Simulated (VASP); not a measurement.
# Mg3Zn (P1) in VASP: a series of runs

Mg3Zn is run at these levels: PBEsol; tasks: single point.

All numbers are computed with VASP 6.6.1; they aren't measurements. Logs are shortened: lines on timing, memory, paths and dates and some standing lists are left out, and cuts for length are marked.

### Step 1. The cell of the first run

The typed cell holds 4 atoms: a = 4.293 Å, b = 4.377 Å, c = 4.292 Å, α = 86.57°, β = 91.00°, γ = 90.89°.

### Step 2. Single point, PBEsol

INCAR reads:

```
SYSTEM = Mg3Zn
PREC     = Accurate       ! precision mode
ENCUT    = 600            ! plane-wave cutoff, eV
EDIFF    = 1E-6           ! SCF threshold, eV
ISMEAR   = -1             ! smearing method
SIGMA    = 0.1            ! smearing width, eV
LREAL    = .False.        ! projectors in reciprocal space
LASPH    = .True.         ! aspherical terms in the spheres
NELM     = 120            ! most SCF steps
ALGO     = Normal         ! electronic algorithm
ISIF     = 2              ! what is computed and relaxed
LWAVE    = .False.        ! write WAVECAR
LCHARG   = .False.        ! write CHGCAR
GGA      = PS             ! functional
NBANDS   = 17             ! bands
GGA_COMPAT= .False.
```

KPOINTS reads:

```
Automatic mesh
0
Gamma
  4 4 4
  0 0 0
```

POSCAR reads:

```
Mg3Zn
1.0
    4.2927300000     -0.0330200000     -0.0369900000
   -0.0330200000      4.3752200000      0.1296100000
   -0.0369900000      0.1296100000      4.2897400000
Mg Zn
3 1
Direct
    0.4954800000      0.4849600000      0.9941000000
    0.5072500000      0.9993000000      0.4965200000
    0.0011100000      0.5015000000      0.5050300000
    0.9964402120      0.9951244880      0.9881733018
```

Potentials or basis: VASP PAW PBE potentials, release 64 (Mg, Zn).

Launch:

```
$ cat potpaw_PBE.64/Mg/POTCAR potpaw_PBE.64/Zn/POTCAR > POTCAR
$ mpirun -np 1 vasp_std > vasp.out
```

OUTCAR:

```text
SYSTEM = Mg3Zn
   PREC = Accurate
   ENCUT = 600
   EDIFF = 1E-6
   ISMEAR = -1
   LREAL = .False.
   LASPH = .True.
   NELM = 120
   ISIF = 2
   GGA = PS

 ion  position               nearest neighbor table
   1  0.495  0.485  0.994-   2 2.94   3 2.96   4 3.01   2 3.01   3 3.04   3 3.06   4 3.06   4 3.08
                             3 3.08   2 3.10   4 3.12   2 3.21
   2  0.507  0.999  0.497-   1 2.94   4 2.95   1 3.01   3 3.03   3 3.05   4 3.06   3 3.06   4 3.07
                             4 3.07   1 3.10   3 3.12   1 3.21
   3  0.001  0.502  0.505-   4 2.94   1 2.96   4 3.00   2 3.03   1 3.04   2 3.05   1 3.06   2 3.06
                             1 3.08   4 3.08   2 3.12   4 3.23
   4  0.996  0.995  0.988-   3 2.94   2 2.95   3 3.00   1 3.01   2 3.06   1 3.06   2 3.07   2 3.07
                             1 3.08   3 3.08   1 3.12   3 3.23

  LATTYP: Found a triclinic cell.
 ALAT       =     4.2918569734
 B/A-ratio  =     1.0198997572
 C/A-ratio  =     1.0002701354
 COS(alpha) =     0.0154861198
 COS(beta)  =     0.0174624193
 COS(gamma) =     0.0598451791

  Lattice vectors:

 A1 = (  -0.0369900000,   0.1296100000,   4.2897400000)
 A2 = (  -0.0330200000,   4.3752200000,   0.1296100000)
 A3 = (  -4.2927300000,   0.0330200000,   0.0369900000)

Analysis of symmetry for initial positions (statically):
=====================================================================
 Subroutine PRICEL returns:
 Original cell was already a primitive cell.

 Routine SETGRP: Setting up the symmetry group for a
 triclinic supercell.

 Subroutine GETGRP returns: Found  1 space group operations
 (whereof  1 operations were pure point group operations)
 out of a pool of  2 trial point group operations.

The static configuration has the point symmetry C_1 .

Analysis of symmetry for dynamics (positions and initial velocities):
=====================================================================
 Subroutine PRICEL returns:
 Original cell was already a primitive cell.

 Routine SETGRP: Setting up the symmetry group for a
 triclinic supercell.

 Subroutine GETGRP returns: Found  1 space group operations
 (whereof  1 operations were pure point group operations)
 out of a pool of  2 trial point group operations.

The dynamic configuration has the point symmetry C_1 .

 Subroutine INISYM returns: Found  1 space group operations
 (whereof  1 operations are pure point group operations),
 and found     1 'primitive' translations

----------------------------------------------------------------------------------------

                                     Primitive cell

  volume of cell :      80.4859

  direct lattice vectors                    reciprocal lattice vectors
     4.292730000 -0.033020000 -0.036990000     0.232981939  0.001700335  0.001957606
    -0.033020000  4.375220000  0.129610000     0.001700335  0.228777100 -0.006897599
    -0.036990000  0.129610000  4.289740000     0.001957606 -0.006897599  0.233339645

  length of vectors
     4.293016356  4.377263885  4.291856973     0.232996367  0.228887373  0.233449779

  position of ions in fractional coordinates (direct lattice)
     0.495480000  0.484960000  0.994100000
     0.507250000  0.999300000  0.496520000
     0.001110000  0.501500000  0.505030000
     0.996440212  0.995124488  0.988173302

  ion indices of the primitive-cell ions
   primitive index   ion index
                 1           1
                 2           2
                 3           3
                 4           4

----------------------------------------------------------------------------------------

 KPOINTS: Automatic mesh

Automatic generation of k-mesh.
 Grid dimensions read from file:
 generate k-points for:    4    4    4

 Generating k-lattice:

  Cartesian coordinates                     Fractional coordinates (reciprocal lattice)
     0.058245485  0.000425084  0.000489402     0.250000000  0.000000000  0.000000000
     0.000425084  0.057194275 -0.001724400    -0.000000000  0.250000000 -0.000000000
     0.000489402 -0.001724400  0.058334911     0.000000000 -0.000000000  0.250000000

  Length of vectors
     0.058249092  0.057221843  0.058362445

  Shift w.r.t. Gamma in fractional coordinates (k-lattice)
     0.000000000  0.000000000  0.000000000

 Subroutine IBZKPT returns following result:
 ===========================================

 Found     36 irreducible k-points:

 Following reciprocal coordinates:
            Coordinates               Weight
  0.000000  0.000000  0.000000      1.000000
  0.250000  0.000000  0.000000      2.000000
  0.500000  0.000000  0.000000      1.000000
  0.000000  0.250000  0.000000      2.000000
  0.250000  0.250000  0.000000      2.000000
  0.500000  0.250000  0.000000      2.000000
[... 16 lines left out ...]
  0.000000 -0.250000  0.250000      2.000000
  0.250000 -0.250000  0.250000      2.000000
 [... further k-points ...]
   k-points           NKPTS =     36   k-points in BZ     NKDIM =     36   number of bands    NBANDS=     17
   number of dos      NEDOS =    301   number of ions     NIONS =      4
   total plane-waves  NPLWV =  46656
   dimension x,y,z NGX =    36 NGY =   36 NGZ =   36
   dimension x,y,z NGXF=    72 NGYF=   72 NGZF=   72
   ions per type =               3   1
   NGX,Y,Z   is equivalent  to a cutoff of  13.94, 13.67, 13.94 a.u.
   NGXF,Y,Z  is equivalent  to a cutoff of  27.88, 27.35, 27.89 a.u.
 SYSTEM =  Mg3Zn
   PREC   = accura    normal or accurate (medium, high low for compatibility)
   ISTART =      0    job   : 0-new  1-cont  2-samecut
   ICHARG =      2    charge: 1-file 2-atom 10-const
   ISPIN  =      1    spin polarized calculation?
   LNONCOLLINEAR =      F non collinear calculations
   LSORBIT =      F    spin-orbit coupling
   LASPH  =      T    aspherical Exc in radial PAW
   ENCUT  =  600.0 eV  44.10 Ry    6.64 a.u.   8.57  8.74  8.57*2*pi/ulx,y,z
   NELM   =    120;   NELMIN=  2; NELMDL= -5     # of ELM steps
   EDIFF  = 0.1E-05   stopping-criterion for ELM
   LREAL  =      F    real-space projection
   EDIFFG = 0.1E-04   stopping-criterion for IOM
   NSW    =      0    number of steps for IOM
   IBRION =     -1    ionic relax: 0-MD 1-quasi-New 2-CG
   NFREE  =      0    steps in history (QN), initial steepest desc. (CG)
   ISIF   =      2    stress and relaxation
   ISYM   =      2    0-nonsym 1-usesym 2-fastsym
   POTIM  = 0.5000    time-step for ionic-motion
   TEBEG  =    0.0;   TEEND  =   0.0 temperature during run
   PSTRESS=    0.0 pullay stress
   NELECT =      18.0000    total number of electrons
   NUPDOWN=      -1.0000    fix difference up-down
   EMIN   =  10.00;   EMAX   =-10.00  energy-range for DOS
   EFERMI =   0.00;   METHOD = LEGACY
   ISMEAR =    -1;   SIGMA  =   0.10  broadening in eV -4-tet -1-fermi 0-gaus
   EFERMI_NEDOS =   21; number of points for ismear=-14 and -15
   IALGO  =     38    algorithm
   IMIX   =      4    mixing-type and parameters
     AMIX     =   0.40;   BMIX     =  1.00
     AMIX_MAG =   1.60;   BMIX_MAG =  1.00
  volume/ion in A,a.u.               =      20.12       135.79
  Fermi-wavevector in a.u.,A,eV,Ry     =   0.993709  1.877837 13.435168  0.987457
  Thomas-Fermi vector in A             =   2.125609
   LORBIT       =      0    0 simple, 1 ext, 2 COOP (PROOUT), +10 PAW based schemes
   GGA     = PS    functional components
   LHFCALC =     F    Hartree Fock is set to
   AEXX    =    0.0000 exact exchange contribution
   IVDW    =     0    specifies the selected vdW correction
   LEPSILON=     F    determine dielectric tensor
   LRPA    =     F    only Hartree local field effects (RPA)
 non-spin polarized calculation
  energy-cutoff  :      600.00
  volume of cell :       80.49
 maximum number of plane-waves:      2702
 NGX is ok and might be reduce to    36
   NGX = 17   NGY = 17   NGZ = 17

 number of electron      18.0000003 magnetization

 Free energy of the ion-electron system (eV)
  ---------------------------------------------------
  ext. energy  EPLUGINS =         0.00000000
  ---------------------------------------------------
  free energy    TOTEN  =        -6.84777206 eV

  energy without entropy =       -6.79855987  energy(sigma->0) =       -6.82316596

 E-fermi :   2.9064     XC(G=0):  -9.2858

 val. band max:        2.8184577196   @ k =   0.2500   0.5000   0.5000
 cond. band min:       2.9964480842   @ k =   0.2500   0.5000   0.2500
 fundamental gap:      0.1779903646
 Fermi energy:         2.9063527673

 k-point     1 :       0.0000    0.0000    0.0000
  band No.  band energies     occupation
      1      -4.9972      2.00000
      2      -4.3426      2.00000
      3      -4.3375      2.00000
      4      -4.2822      2.00000
      5      -4.2767      2.00000
      6      -4.2727      2.00000
[... 9 lines left out ...]
     16       9.9156      0.00000
     17      10.1461      0.00000

 k-point     2 :       0.2500    0.0000    0.0000
  band No.  band energies     occupation
      1      -4.5171      2.00000
      2      -4.3327      2.00000
      3      -4.2988      2.00000
      4      -4.2923      2.00000
      5      -4.2818      2.00000
      6      -4.2731      2.00000
[... 9 lines left out ...]
     16       8.9350      0.00000
     17       9.7606      0.00000

 k-point     3 :       0.5000    0.0000    0.0000
  band No.  band energies     occupation
      1      -4.3314      2.00000
      2      -4.3257      2.00000
      3      -4.3106      2.00000
      4      -4.3036      2.00000
      5      -4.2705      2.00000
      6      -3.1607      2.00000
[... 392 lines left out ...]
 k-point    23 :       0.0000   -0.2500    0.2500
  band No.  band energies     occupation
      1      -4.3463      2.00000
      2      -4.3143      2.00000
      3      -4.2989      2.00000
      4      -4.2893      2.00000
      5      -4.2840      2.00000
      6      -3.9161      2.00000
[... 9 lines left out ...]
     16       8.7264      0.00000
     17       9.3802      0.00000

 k-point    24 :       0.2500   -0.2500    0.2500
  band No.  band energies     occupation
      1      -4.3369      2.00000
      2      -4.3135      2.00000
      3      -4.3071      2.00000
      4      -4.2865      2.00000
      5      -4.2843      2.00000
      6      -3.4191      2.00000
[... 9 lines left out ...]
     16       9.2486      0.00000
     17      10.6854      0.00000

 [... further k-points ...]

------------------------ aborting loop because EDIFF is reached ----------------------------------------

  FORCE on cell =-STRESS in cart. coord.  units (eV):
  Direction    XX          YY          ZZ          XY          YZ          ZX
  --------------------------------------------------------------------------------------
  -------------------------------------------------------------------------------------
  Total       -0.4470274     -0.2891391     -0.3564218      0.2368360     -0.9794293      0.3269654
  in kB       -8.8986678     -5.7556941     -7.0950434      4.7145312    -19.4968272      6.5086764
  external PRESSURE =      -7.2498018 kB  Pullay stress =       0.0000000 kB

 VOLUME and BASIS-vectors are now :
 -----------------------------------------------------------------------------
  energy-cutoff  :      600.00
  volume of cell :       80.49
      direct lattice vectors                 reciprocal lattice vectors
     4.292730000 -0.033020000 -0.036990000     0.232981939  0.001700335  0.001957606
    -0.033020000  4.375220000  0.129610000     0.001700335  0.228777100 -0.006897599
    -0.036990000  0.129610000  4.289740000     0.001957606 -0.006897599  0.233339645

 POSITION                                       TOTAL-FORCE (eV/Angst)
 -----------------------------------------------------------------------------------
      2.07418      2.23429      4.30896         0.064725      0.157915      0.089489
      2.12612      4.41976      2.24070        -0.092408     -0.116089     -0.020237
     -0.03048      2.25959      2.23141        -0.018632     -0.002904     -0.163215
      4.20804      4.44906      4.33113         0.046315     -0.038922      0.093963
 -----------------------------------------------------------------------------------
    total drift:                               -0.000296     -0.000788     -0.000295

  FREE ENERGIE OF THE ION-ELECTRON SYSTEM (eV)
  ---------------------------------------------------
  free  energy   TOTEN  =        -6.8477720623 eV

  energy  without entropy=       -6.7985598657  energy(sigma->0) =       -6.82316596
```

Run time: 34 s. Hardware: 1 thread of Intel Xeon (Emerald Rapids), shared host; peak memory 0.24 GiB.

Results:

```
Free energy            : -6.8478 eV
Pressure               : -0.7 GPa
Largest force          : 0.193 eV/Å
Band gap on the k mesh : zero (bands 9 and 10 overlap by 3.23 eV)
```

Forces on the atoms (eV/Å):
```
Mg   0.065  0.158  0.089
Mg  -0.092 -0.116 -0.020
Mg  -0.019 -0.003 -0.163
Zn   0.046 -0.039  0.094
```

Stress tensor (GPa, compression positive):
```
-0.89  0.47  0.65
 0.47 -0.58 -1.95
 0.65 -1.95 -0.71
```

Levels at points of the mesh, in eV from the Fermi level:
```
           k point  band 7  band 8  band 9  band 10  band 11  band 12
(0.00, 0.00, 0.00)   -0.59   -0.39   -0.33    -0.30     1.50     1.70
(0.50, 0.00, 0.00)   -5.54    1.02    1.37     1.66     1.73     2.07
(0.00, 0.50, 0.00)   -5.61    1.15    1.26     1.68     1.89     1.93
(0.50, 0.50, 0.00)   -3.69   -3.58   -3.38     2.69     3.24     3.62
(0.00, 0.00, 0.50)   -5.52    0.95    1.30     1.52     1.78     2.01
(0.50, 0.00, 0.50)   -3.62   -3.50   -3.29     2.50     3.05     3.41
(0.00, 0.50, 0.50)   -3.85   -3.42   -3.31     2.69     3.40     3.72
(0.50, 0.50, 0.50)   -2.28   -2.11   -1.87    -1.85    -1.19    -0.80
```

Caveat: the k points lie up to 0.37 Å⁻¹ apart, too coarse for converged energies and pressures of a metal; the PAW data sets were made with another functional, which shifts forces and pressure a little.

(Part 1 of 2 ends here.)

The gap in the log of VASP goes by the Fermi energy; the results here count the filled bands.